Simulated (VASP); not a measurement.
# LaS (Fm-3m) in VASP: a series of runs, part 2 of 2

VASP 6.6.1.

### Step 3. Single point, PBEsol

This run uses another cell than the first one, of 23.49 Å³/atom.

INCAR reads:

```
PREC     = Accurate       # precision mode
ENCUT    = 520            # plane-wave cutoff, eV
EDIFF    = 1E-6           # SCF threshold, eV
ISMEAR   = -1             # smearing method
SIGMA    = 0.1            # smearing width, eV
LREAL    = False          # projectors in reciprocal space
LASPH    = True           # aspherical terms in the spheres
NELM     = 60             # most SCF steps
ALGO     = Normal         # electronic algorithm
ISIF     = 2              # what is computed and relaxed
LWAVE    = False          # write WAVECAR
LCHARG   = False          # write CHGCAR
GGA      = PS             # functional
NBANDS   = 16             # bands
```

KPOINTS reads:

```
regular mesh
0
Gamma
  14 14 14
```

POSCAR reads:

```
LaS
1.0
    0.0000000000      2.8639375228      2.8639375228
    2.8639375228      0.0000000000      2.8639375228
    2.8639375228      2.8639375228      0.0000000000
La S
1 1
Direct
    0.0000000000      0.0000000000      0.0000000000
    0.5000000000      0.5000000000      0.5000000000
```

Potentials or basis: VASP PAW PBE potentials, release 64 (La, S).

Run with:

```
$ cat potpaw_PBE.64/La/POTCAR potpaw_PBE.64/S/POTCAR > POTCAR
$ mpirun -np 1 vasp_std > vasp.out
```

OUTCAR:

```text
PREC = Accurate
   ENCUT = 520
   EDIFF = 1E-6
   ISMEAR = -1
   LREAL = False
   LASPH = True
   NELM = 60
   ISIF = 2
   GGA = PS

 ion  position               nearest neighbor table
   1  0.000  0.000  0.000-   2 2.86   2 2.86   2 2.86   2 2.86   2 2.86   2 2.86
   2  0.500  0.500  0.500-   1 2.86   1 2.86   1 2.86   1 2.86   1 2.86   1 2.86

  LATTYP: Found a face centered cubic cell.
 ALAT       =     5.7278750456

  Lattice vectors:

 A1 = (   0.0000000000,   2.8639375228,   2.8639375228)
 A2 = (   2.8639375228,   0.0000000000,   2.8639375228)
 A3 = (   2.8639375228,   2.8639375228,   0.0000000000)

Analysis of symmetry for initial positions (statically):
=====================================================================
 Subroutine PRICEL returns:
 Original cell was already a primitive cell.

 Routine SETGRP: Setting up the symmetry group for a
 face centered cubic supercell.

 Subroutine GETGRP returns: Found 48 space group operations
 (whereof 48 operations were pure point group operations)
 out of a pool of 48 trial point group operations.

The static configuration has the point symmetry O_h .

Analysis of symmetry for dynamics (positions and initial velocities):
=====================================================================
 Subroutine PRICEL returns:
 Original cell was already a primitive cell.

 Routine SETGRP: Setting up the symmetry group for a
 face centered cubic supercell.

 Subroutine GETGRP returns: Found 48 space group operations
 (whereof 48 operations were pure point group operations)
 out of a pool of 48 trial point group operations.

The dynamic configuration has the point symmetry O_h .

 Subroutine INISYM returns: Found 48 space group operations
 (whereof 48 operations are pure point group operations),
 and found     1 'primitive' translations

[... 110 lines left out ...]
   EFERMI_NEDOS =   21; number of points for ismear=-14 and -15
   IALGO  =     38    algorithm
   IMIX   =      4    mixing-type and parameters
     AMIX     =   0.40;   BMIX     =  1.00
     AMIX_MAG =   1.60;   BMIX_MAG =  1.00
  volume/ion in A,a.u.               =      23.49       158.52
  Fermi-wavevector in a.u.,A,eV,Ry     =   1.166588  2.204532 18.516552  1.360928
  Thomas-Fermi vector in A             =   2.303099
   LORBIT       =      0    0 simple, 1 ext, 2 COOP (PROOUT), +10 PAW based schemes
   GGA     = PS    functional components
   LHFCALC =     F    Hartree Fock is set to
   AEXX    =    0.0000 exact exchange contribution
   IVDW    =     0    specifies the selected vdW correction
   LEPSILON=     F    determine dielectric tensor
   LRPA    =     F    only Hartree local field effects (RPA)
 non-spin polarized calculation
  energy-cutoff  :      520.00
  volume of cell :       46.98
 maximum number of plane-waves:      1295
   NGX = 15   NGY = 15   NGZ = 15

 number of electron      17.0000002 magnetization

 Free energy of the ion-electron system (eV)
  ---------------------------------------------------
  ext. energy  EPLUGINS =         0.00000000
  ---------------------------------------------------
  free energy    TOTEN  =       -14.19380134 eV

  energy without entropy =      -14.15944334  energy(sigma->0) =      -14.17662234

 E-fermi :   9.4021     XC(G=0): -10.5341

 val. band max:        9.3909766919   @ k =   0.5000   0.2143   0.0000
 cond. band min:       9.4042016675   @ k =   0.3571   0.1429   0.0714
 fundamental gap:      0.0132249756
 Fermi energy:         9.4020903737

 k-point     1 :       0.0000    0.0000    0.0000
  band No.  band energies     occupation
      1     -23.3694      2.00000
      2      -6.8603      2.00000
      3      -6.8603      2.00000
      4      -6.8603      2.00000
      5      -4.5264      2.00000
      6       6.2019      2.00000
[... 433 lines left out ...]
      3      -6.9841      2.00000
      4      -6.9613      2.00000
      5      -3.5314      2.00000
      6       4.3728      2.00000
[... 8 lines left out ...]
     15      11.9056      0.00000
     16      12.0872      0.00000

 [... further k-points ...]

------------------------ aborting loop because EDIFF is reached ----------------------------------------

  FORCE on cell =-STRESS in cart. coord.  units (eV):
  Direction    XX          YY          ZZ          XY          YZ          ZX
  --------------------------------------------------------------------------------------
  -------------------------------------------------------------------------------------
  Total        1.1504803      1.1504803      1.1504803      0.0000000      0.0000000     -0.0000000
  in kB       39.2345934     39.2345934     39.2345934      0.0000000      0.0000000     -0.0000000
  external PRESSURE =      39.2345934 kB  Pullay stress =       0.0000000 kB

 VOLUME and BASIS-vectors are now :
 -----------------------------------------------------------------------------
  energy-cutoff  :      520.00
  volume of cell :       46.98
      direct lattice vectors                 reciprocal lattice vectors
     0.000000000  2.863937523  2.863937523    -0.174584814  0.174584814  0.174584814
     2.863937523  0.000000000  2.863937523     0.174584814 -0.174584814  0.174584814
     2.863937523  2.863937523  0.000000000     0.174584814  0.174584814 -0.174584814

 POSITION                                       TOTAL-FORCE (eV/Angst)
 -----------------------------------------------------------------------------------
      0.00000      0.00000      0.00000         0.000000      0.000000      0.000000
      2.86394      2.86394      2.86394         0.000000      0.000000      0.000000
 -----------------------------------------------------------------------------------
    total drift:                               -0.000000      0.000000      0.000000

  FREE ENERGIE OF THE ION-ELECTRON SYSTEM (eV)
  ---------------------------------------------------
  free  energy   TOTEN  =       -14.1938013374 eV

  energy  without entropy=      -14.1594433392  energy(sigma->0) =      -14.17662234
```

OSZICAR:

```text
N       E                     dE             d eps       ncg     rms          rms(c)
DAV:   1     0.135321261975E+03    0.13532E+03   -0.60817E+03  3464   0.143E+03
DAV:   2     0.208869602555E+01   -0.13323E+03   -0.11633E+03  4056   0.212E+02
DAV:   3    -0.135606078091E+02   -0.15649E+02   -0.14955E+02  4728   0.994E+01
DAV:   4    -0.143352895621E+02   -0.77468E+00   -0.76770E+00  5800   0.180E+01
DAV:   5    -0.143597719882E+02   -0.24482E-01   -0.24453E-01  4576   0.277E+00    0.522E+00
DAV:   6    -0.142131604808E+02    0.14661E+00   -0.35631E-01  4968   0.273E+00    0.347E+00
DAV:   7    -0.141927074733E+02    0.20453E-01   -0.91941E-02  5720   0.195E+00    0.141E+00
DAV:   8    -0.141930770540E+02   -0.36958E-03   -0.20441E-02  5360   0.119E+00    0.228E-01
DAV:   9    -0.141932529312E+02   -0.17588E-03   -0.38709E-03  6400   0.564E-01    0.109E-01
DAV:  10    -0.141936253163E+02   -0.37239E-03   -0.12356E-03  4824   0.244E-01    0.427E-02
DAV:  11    -0.141937455787E+02   -0.12026E-03   -0.62682E-04  6512   0.168E-01    0.385E-02
DAV:  12    -0.141937855105E+02   -0.39932E-04   -0.11256E-04  4616   0.826E-02    0.177E-02
DAV:  13    -0.141937984652E+02   -0.12955E-04   -0.54163E-05  6256   0.414E-02    0.157E-02
DAV:  14    -0.141938012691E+02   -0.28038E-05   -0.19166E-05  4816   0.342E-02    0.623E-03
DAV:  15    -0.141938013374E+02   -0.68362E-07   -0.16102E-06  3632   0.991E-03
   1 F= -.14193801E+02 E0= -.14176622E+02  d E =-.343580E-01
```

stdout:

```text
POSCAR found type information on POSCAR LaS
 POSCAR found :  2 types and       2 ions
 scaLAPACK will be used
 -----------------------------------------------------------------------------
|                                                                             |
|                                                                             |
|     You enforced a specific xc type in the INCAR file but a different       |
|     I HOPE YOU KNOW WHAT YOU ARE DOING!                                     |
|                                                                             |
 -----------------------------------------------------------------------------

 LDA part: xc-table for (Slater+PW92), standard interpolation
 POSCAR, INCAR and KPOINTS ok, starting setup
 FFT: planning ... GRIDC
 FFT: planning ... GRID_SOFT
 FFT: planning ... GRID
 WAVECAR not read
 entering main loop
```

Wall time 67 s (1 thread of AMD EPYC 7R13 (Zen 3), shared host); peak memory 0.22 GiB.

What came out:

- Free energy: -14.1938 eV
- Pressure: 3.9 GPa
- Band gap on the k mesh: zero (an odd number of electrons rules out a gap without spin polarisation)

Caveat: the cell stands under pressure; the PAW data sets were made with another functional, which shifts forces and pressure a little; spin-orbit coupling is left out, which moves the levels of the heavy elements.
